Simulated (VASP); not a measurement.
# MgB15N15 (a cell with a defect) in VASP: further runs

Runs on MgB15N15 (a cell with a defect). Level: HSE06. Tasks: electric field gradients.

Program: VASP 6.6.1. These are calculated values, not measurements. Logs are shortened: lines on timing, memory, paths and dates and some standing lists are left out, and cuts for length are marked.

### Step 1. The cell of the first run

The cell holds a defect, 31 atoms: a = 6.277 Å, b = 6.277 Å, c = 6.277 Å, α = 109.47°, β = 109.47°, γ = 109.47°.

### Step 2. Electric field gradients, HSE06, collinear spin

The input, POSCAR:

```
MgB15N15
1.0
   -3.6241103844      3.6241103844     -3.6241103844
    3.6241103844      3.6241103844      3.6241103844
    3.6241103844     -3.6241103844     -3.6241103844
B Mg N
15 1 15
Direct
    0.0047155558      0.0039715470     -0.0160505288
    0.0067667660      0.2533481264      0.7569350483
    0.0083345964      0.5062336232      0.5047499289
   -0.0153819215      0.7370366645      0.2502781573
    0.2540943546      0.0059983896      0.7569378684
    0.2515653091      0.5090861235      0.2565963862
    0.2508558761      0.7528925533      0.0021665266
    0.5069854808      0.0075728174      0.5047457509
    0.5098425104      0.2508022979      0.2565999969
    0.4951107600      0.4943444501     -0.0010566493
    0.5001411319      0.7518810859      0.7494075188
    0.7377724025     -0.0162019201      0.2502264302
    0.7536589161      0.2500955024      0.0021735968
    0.7526253128      0.4993581110      0.7493971420
    0.7507895813      0.7500331011      0.5043427026
    0.1769532051      0.1762495466      0.4195918153
    0.0012119805      0.2566597227      0.0017348665
    0.0078453028      0.5052304001      0.7553534138
   -0.0025303435      0.7509611007      0.5042489531
    0.2574111895      0.0004485619      0.0017348442
    0.2498198905      0.2490621786      0.7733660523
    0.2532228803      0.5296972803      0.5024353923
    0.2477492520      0.7603535353      0.2510472451
    0.5060044726      0.0070922310      0.7553646146
    0.5304237087      0.2524467303      0.5024154224
    0.5041043890      0.5033461226      0.2563944848
    0.4994404623      0.7473007063      0.0009817257
    0.7517224977     -0.0032961399      0.5042405710
    0.7611176531      0.2469888887      0.2510464511
    0.7480715592      0.4987041040      0.0009944444
    0.7518269100      0.7510750007      0.7522182841
```

The input, INCAR.step1:

```
ALGO = Normal
EDIFF = 1E-5
ENCUT = 520
GGA = PE
ISIF = 2
ISMEAR = -1
ISPIN = 2
LASPH = True
LCHARG = False
LORBIT = 11
LREAL = Auto
LWAVE = True
MAGMOM = 0.21 0.01 0 0.03 0.01 0 0 0 0 0 0 0.03 0 0 0.01 0.02 0.02 0.01 0.02 0.02 0 0 0 0.01 0 0 0 0.02 0 0 0
NBANDS = 86
NELECT = 123.0
NELM = 150
NUPDOWN = 1.0
PREC = Accurate
SIGMA = 0.01
```

The input, INCAR.step2:

```
ALGO = Normal
EDIFF = 1E-8
ENCUT = 520
GGA = PE
HFSCREEN = 0.2079
ISIF = 2
ISMEAR = -1
ISPIN = 2
ISTART = 1
LASPH = True
LCHARG = False
LEFG = True
LHFCALC = True
LORBIT = 11
LREAL = Auto
LWAVE = False
MAGMOM = 0.21 0.01 0 0.03 0.01 0 0 0 0 0 0 0.03 0 0 0.01 0.02 0.02 0.01 0.02 0.02 0 0 0 0.01 0 0 0 0.02 0 0 0
NBANDS = 86
NELECT = 123.0
NELM = 150
NUPDOWN = 1.0
PREC = Accurate
PRECFOCK = Fast
SIGMA = 0.01
```

The input, KPOINTS:

```
Automatic mesh
0
Gamma
  1 1 1
  0.25 0.25 0.25
```

Potentials or basis: VASP PAW PBE potentials, release 64 (B, Mg, N).

Command:

```sh
> cat potpaw_PBE.64/B/POTCAR potpaw_PBE.64/Mg/POTCAR potpaw_PBE.64/N/POTCAR > POTCAR
> cp INCAR.step1 INCAR
> mpirun -np 1 vasp_std > vasp.out
> cp INCAR.step2 INCAR
> mpirun -np 1 vasp_std > vasp.out
```

OUTCAR:

```text
EDIFF = 1E-8
   ENCUT = 520
   GGA = PE
   HFSCREEN = 0.2079
   ISIF = 2
   ISMEAR = -1
   ISPIN = 2
   ISTART = 1
   LASPH = True
   LHFCALC = True
   LORBIT = 11
   LREAL = Auto
   NELECT = 123.0
   NELM = 150
   NUPDOWN = 1.0
   PREC = Accurate
   PRECFOCK = Fast

 ion  position               nearest neighbor table
   1  0.005  0.004  0.984-  31 1.55  17 1.56  20 1.56  16 2.26
   2  0.007  0.253  0.757-  21 1.50  17 1.54  18 1.58  28 1.60  16 2.65
   3  0.008  0.506  0.505-  22 1.50  19 1.56  18 1.58  29 1.59  16 2.61
   4  0.985  0.737  0.250-  30 1.52  19 1.54  23 1.61  16 2.27
   5  0.254  0.006  0.757-  21 1.50  20 1.54  24 1.58  19 1.60  16 2.65
   6  0.252  0.509  0.257-  22 1.50  17 1.59  23 1.60  26 1.60  16 2.59
   7  0.251  0.753  0.002-  20 1.54  18 1.54  23 1.55  27 1.57
   8  0.507  0.008  0.505-  25 1.50  28 1.56  24 1.58  23 1.59  16 2.61
   9  0.510  0.251  0.257-  25 1.50  20 1.59  29 1.60  26 1.60  16 2.59
  10  0.495  0.494  0.999-  21 1.50  30 1.57  27 1.57  26 1.58
  11  0.500  0.752  0.749-  22 1.51  31 1.58  24 1.58  27 1.59
  12  0.738  0.984  0.250-  27 1.52  28 1.54  29 1.61  16 2.27
  13  0.754  0.250  0.002-  17 1.54  24 1.54  29 1.55  30 1.57
  14  0.753  0.499  0.749-  25 1.51  31 1.58  18 1.58  30 1.59
  15  0.751  0.750  0.504-  28 1.55  19 1.55  26 1.55  31 1.55
  16  0.177  0.176  0.420-  22 1.94  25 1.94  21 1.96   1 2.26  12 2.27   4 2.27   6 2.59   9 2.59
                             3 2.61   8 2.61   2 2.65   5 2.65  29 2.72  23 2.72
  17  0.001  0.257  0.002-  13 1.54   2 1.54   1 1.56   6 1.59
  18  0.008  0.505  0.755-   7 1.54   3 1.58  14 1.58   2 1.58
  19  0.997  0.751  0.504-   4 1.54  15 1.55   3 1.56   5 1.60
  20  0.257  0.000  0.002-   7 1.54   5 1.54   1 1.56   9 1.59
  21  0.250  0.249  0.773-  10 1.50   2 1.50   5 1.50  16 1.96
  22  0.253  0.530  0.502-   3 1.50   6 1.50  11 1.51  16 1.94
  23  0.248  0.760  0.251-   7 1.55   8 1.59   6 1.60   4 1.61  16 2.72
  24  0.506  0.007  0.755-  13 1.54   8 1.58  11 1.58   5 1.58
  25  0.530  0.252  0.502-   8 1.50   9 1.50  14 1.51  16 1.94
  26  0.504  0.503  0.256-  15 1.55  10 1.58   6 1.60   9 1.60
  27  0.499  0.747  0.001-  12 1.52  10 1.57   7 1.57  11 1.59
  28  0.752  0.997  0.504-  12 1.54  15 1.55   8 1.56   2 1.60
  29  0.761  0.247  0.251-  13 1.55   3 1.59   9 1.60  12 1.61  16 2.72
  30  0.748  0.499  0.001-   4 1.52  10 1.57  13 1.57  14 1.59
  31  0.752  0.751  0.752-   1 1.55  15 1.55  11 1.58  14 1.58

  LATTYP: Found a body centered cubic cell.
 ALAT       =     7.2482207688

  Lattice vectors:

 A1 = (  -3.6241103844,   3.6241103844,  -3.6241103844)
 A2 = (   3.6241103844,   3.6241103844,   3.6241103844)
 A3 = (   3.6241103844,  -3.6241103844,  -3.6241103844)

Analysis of symmetry for initial positions (statically):
=====================================================================
 Subroutine PRICEL returns:
 Original cell was already a primitive cell.

 Routine SETGRP: Setting up the symmetry group for a
 body centered cubic supercell.

 Subroutine GETGRP returns: Found  1 space group operations
 (whereof  1 operations were pure point group operations)
 out of a pool of 48 trial point group operations.

The static configuration has the point symmetry C_1 .

Analysis of symmetry for dynamics (positions and initial velocities):
=====================================================================
 Subroutine PRICEL returns:
 Original cell was already a primitive cell.

 Routine SETGRP: Setting up the symmetry group for a
 body centered cubic supercell.

 Subroutine GETGRP returns: Found  1 space group operations
 (whereof  1 operations were pure point group operations)
 out of a pool of 48 trial point group operations.

The dynamic configuration has the point symmetry C_1 .

Analysis of structural, dynamic, and magnetic symmetry:
=====================================================================
 Subroutine PRICEL returns:
 Original cell was already a primitive cell.

 Routine SETGRP: Setting up the symmetry group for a
 body centered cubic supercell.

 Subroutine GETGRP returns: Found  1 space group operations
 (whereof  1 operations were pure point group operations)
 out of a pool of 48 trial point group operations.

The overall configuration has the point symmetry C_1 .

[... 186 lines left out ...]
  energy without entropy =     -290.65249638  energy(sigma->0) =     -290.65249638

 E-fermi :   6.7079     XC(G=0): -10.3845

 val. band max:        9.8174802383   @ k =   0.2500   0.2500   0.2500
 cond. band min:      11.8189344668   @ k =   0.2500   0.2500   0.2500
 fundamental gap:      2.0014542285
 Fermi energy:        10.0937030671

 spin component 1

 k-point     1 :       0.2500    0.2500    0.2500
  band No.  band energies     occupation
      1     -14.4208      1.00000
      2     -14.4114      1.00000
      3     -14.2377      1.00000
      4     -13.4403      1.00000
      5     -11.1563      1.00000
      6     -11.0997      1.00000
[... 65 lines left out ...]
     72      15.7651      0.00000
     73      15.8663      0.00000
 Fermi energy:         6.7078754282

 spin component 2

 k-point     1 :       0.2500    0.2500    0.2500
  band No.  band energies     occupation
      1     -14.3907      1.00000
      2     -14.3757      1.00000
      3     -14.2111      1.00000
      4     -13.4012      1.00000
      5     -11.1118      1.00000
      6     -11.0706      1.00000
[... 65 lines left out ...]
     72      15.8389      0.00000
     73      15.9922      0.00000
 [bands above 73 left out]

------------------------ aborting loop because EDIFF is reached ----------------------------------------

  FORCE on cell =-STRESS in cart. coord.  units (eV):
  Direction    XX          YY          ZZ          XY          YZ          ZX
  --------------------------------------------------------------------------------------
  -------------------------------------------------------------------------------------
  Total       12.6862873     23.1049795     12.6931427     -5.3115047      5.3233370     -1.3992827
  in kB      106.7531955    194.4249196    106.8108821    -44.6955114     44.7950785    -11.7747526
  external PRESSURE =     135.9963324 kB  Pullay stress =       0.0000000 kB

 VOLUME and BASIS-vectors are now :
 -----------------------------------------------------------------------------
  energy-cutoff  :      520.00
  volume of cell :      190.40
      direct lattice vectors                 reciprocal lattice vectors
    -3.624110384  3.624110384 -3.624110384     0.000000000  0.137964893 -0.137964893
     3.624110384  3.624110384  3.624110384     0.137964893  0.137964893  0.000000000
     3.624110384 -3.624110384 -3.624110384     0.137964893  0.000000000 -0.137964893

 POSITION                                       TOTAL-FORCE (eV/Angst)
 -----------------------------------------------------------------------------------
      3.56325     -3.53446     -3.56864        -0.058536      0.078777      0.056782
      3.63685     -1.80053     -1.84958         0.048762     -0.006740      0.010860
      3.63371      0.03558     -0.02483         0.057557      0.017769      0.019160
      0.00977      5.33243     -1.80430         0.015725     -0.123646      0.021046
      1.84410     -1.80062     -3.64235        -0.012086     -0.004117     -0.049582
      1.86322      1.82675      0.00335         0.012932      0.046601      0.029826
[... 23 lines left out ...]
     -0.90013      4.51485     -0.90734        -0.036557     -0.032532     -0.027101
      2.72340      2.72056     -2.72885        -0.038472      0.025806      0.036873
 -----------------------------------------------------------------------------------
    total drift:                               -0.006801     -0.003056      0.009523

  FREE ENERGIE OF THE ION-ELECTRON SYSTEM (eV)
  ---------------------------------------------------
  free  energy   TOTEN  =      -290.6524963786 eV

  energy  without entropy=     -290.6524963786  energy(sigma->0) =     -290.65249638

 Electric field gradients (V/A^2)
---------------------------------------------------------------------
 ion       V_xx      V_yy      V_zz      V_xy      V_xz      V_yz
---------------------------------------------------------------------
   1      -1.505     3.008    -1.503     4.787     8.701    -4.792
   2      -0.764     1.872    -1.108     4.958    -3.674     2.354
   3       0.029    -2.124     2.094     4.288    -3.232     2.950
   4      -2.364     1.993     0.372    -0.808     6.764     2.504
   5      -1.106     1.872    -0.765    -2.357    -3.666    -4.960
   6      -2.405     1.150     1.256     4.561     5.134    -2.365
[... 23 lines left out ...]
  30       0.914    -1.387     0.474     2.081    -0.952     2.361
  31      -0.598     1.208    -0.610     1.590     0.344    -1.585
---------------------------------------------------------------------

 Electric field gradients after diagonalization (V/A^2)
 (convention: |V_zz| > |V_xx| > |V_yy|)
----------------------------------------------------------------------
 ion       V_xx      V_yy      V_zz     asymmetry (V_yy - V_xx)/ V_zz
----------------------------------------------------------------------
   1       7.197     5.863   -13.061       0.102
   2       5.713     1.814    -7.527       0.518
   3       4.463     2.968    -7.431       0.201
   4       6.405     1.971    -8.376       0.529
   5       5.713     1.811    -7.523       0.519
   6       5.162     3.512    -8.674       0.190
[... 23 lines left out ...]
  30       2.371     1.658    -4.029       0.177
  31      -2.360    -0.260     2.620       0.801
----------------------------------------------------------------------

           NMR quadrupolar parameters

 Cq : quadrupolar parameter    Cq=e*Q*V_zz/h
 eta: asymmetry parameters     (V_yy - V_xx)/ V_zz
 Q  : nuclear electric quadrupole moment in mb (millibarn)
----------------------------------------------------------------------
 ion       Cq(MHz)       eta       Q (mb)
----------------------------------------------------------------------
   1      -0.032       0.102       1.000
   2      -0.018       0.518       1.000
   3      -0.018       0.201       1.000
   4      -0.020       0.529       1.000
   5      -0.018       0.519       1.000
   6      -0.021       0.190       1.000
[... 23 lines left out ...]
  30      -0.010       0.177       1.000
  31       0.006       0.801       1.000
----------------------------------------------------------------------

 total charge

# of ion       s       p       d       tot
------------------------------------------
    1        0.678   1.367   0.000   2.045
    2        0.686   1.383   0.000   2.069
    3        0.686   1.383   0.000   2.069
    4        0.680   1.299   0.000   1.979
    5        0.686   1.383   0.000   2.069
    6        0.680   1.351   0.000   2.030
[... 23 lines left out ...]
   30        1.218   2.780   0.000   3.998
   31        1.216   2.780   0.000   3.996
--------------------------------------------------
tot         28.793  62.633   0.108  91.534

 magnetization (x)

# of ion       s       p       d       tot
------------------------------------------
    1        0.055   0.292   0.000   0.347
    2        0.002   0.009   0.000   0.011
    3        0.001   0.003   0.000   0.004
    4        0.009   0.042   0.000   0.052
    5        0.002   0.009   0.000   0.011
    6        0.001   0.002   0.000   0.002
[... 23 lines left out ...]
   30       -0.000  -0.001   0.000  -0.001
   31       -0.001   0.000   0.000  -0.000
--------------------------------------------------
tot          0.094   0.519   0.016   0.629
```

Wall time 11 min (1 thread of Intel Xeon Platinum 8259CL at 2.50GHz (Skylake/Cascade Lake), shared host); peak memory 0.56 GiB.

What came out:

```yaml
Free_energy: -290.6525 eV
Largest_force: 0.220 eV/Å
Net_moment: 1.00 μB per cell
Site_moments: B +0.35, +0.01, +0.00, +0.05 (each value once); Mg +0.04; N +0.02, +0.01, +0.00, -0.00 (each value once) μB
Largest_electric_field_gradient_by_atom: B -13.1, -7.5, -7.4, -8.4, -8.7, +3.2, -7.2, -6.9, -1.7 (each value once); Mg +18.7; N -8.9, -6.0, -6.7, -59.9, -60.2, +18.8, +14.4, -4.0, +2.6 (each value once) V/Å²
Valence_electrons_inside_the_program's_atomic_spheres: B 2.04, 2.07, 1.98, 2.03, 2.08, 2.06, 2.10 (each value once); Mg 0.64; N 4.01, 4.00, 4.08, 3.96, 3.98 (each value once)
```

Forces on the atoms (eV/Å):
```
B   -0.059  0.079  0.057
B    0.049 -0.007  0.011
B    0.058  0.018  0.019
B    0.016 -0.124  0.021
B   -0.012 -0.004 -0.050
B    0.013  0.047  0.030
B   -0.015  0.004  0.008
B   -0.020  0.019 -0.058
B   -0.031  0.047 -0.011
B    0.022 -0.008 -0.020
B    0.029  0.019  0.014
B   -0.015 -0.121 -0.018
B   -0.007  0.005  0.018
B   -0.012  0.022 -0.028
B   -0.017 -0.005  0.017
Mg   0.117  0.141 -0.122
N   -0.020  0.032  0.019
N   -0.014 -0.018  0.005
N   -0.016 -0.030 -0.034
N   -0.018  0.031  0.020
N    0.021 -0.043 -0.022
N   -0.007 -0.002  0.040
N   -0.001 -0.007 -0.004
N   -0.004 -0.018  0.017
N   -0.038 -0.002  0.004
N   -0.004  0.000  0.003
N    0.024 -0.031  0.035
N    0.033 -0.030  0.018
N    0.003 -0.008  0.000
N   -0.037 -0.033 -0.027
N   -0.038  0.026  0.037
```

Electric field gradients, principal values (V/Å²):
```
 atom   least   middle  greatest (by size)
  1 B   5.863    7.197             -13.061
  2 B   1.814    5.713              -7.527
  3 B   2.968    4.463              -7.431
  4 B   1.971    6.405              -8.376
  5 B   1.811    5.713              -7.523
  6 B   3.512    5.162              -8.674
  7 B  -0.117   -3.091               3.207
  8 B   2.975    4.460              -7.435
  9 B   3.514    5.166              -8.680
 10 B   2.663    4.506              -7.170
 11 B   2.159    4.771              -6.930
 12 B   1.985    6.410              -8.395
 13 B  -0.121   -3.093               3.215
 14 B   2.164    4.770              -6.934
 15 B   0.667    1.001              -1.667
16 Mg  -0.207  -18.522              18.729
 17 N   1.251    7.601              -8.852
 18 N   2.454    3.500              -5.955
 19 N   2.122    4.563              -6.686
 20 N   1.250    7.607              -8.857
 21 N  28.864   30.997             -59.861
 22 N  28.759   31.472             -60.231
 23 N  -5.715  -13.086              18.800
 24 N   2.459    3.507              -5.967
 25 N  28.748   31.459             -60.206
 26 N  -5.565   -8.802              14.367
 27 N   1.645    2.385              -4.030
 28 N   2.120    4.574              -6.694
 29 N  -5.711  -13.094              18.805
 30 N   1.658    2.371              -4.029
 31 N  -0.260   -2.360               2.620
```

Caveat: the k points lie up to 1.23 Å⁻¹ apart; the cell carries a net charge on a neutralising background, which shifts energy and pressure; the cell is charged against a uniform background, so pressure and absolute levels hang on convention; without QUAD_EFG the Cq values of the log hold for a quadrupole moment of 1 mb, not for the nuclei; the PAW data sets were made with another functional, which shifts forces and pressure a little; the total moment is fixed, so each spin has its own Fermi level.

(Continued in part 2 of 2.)
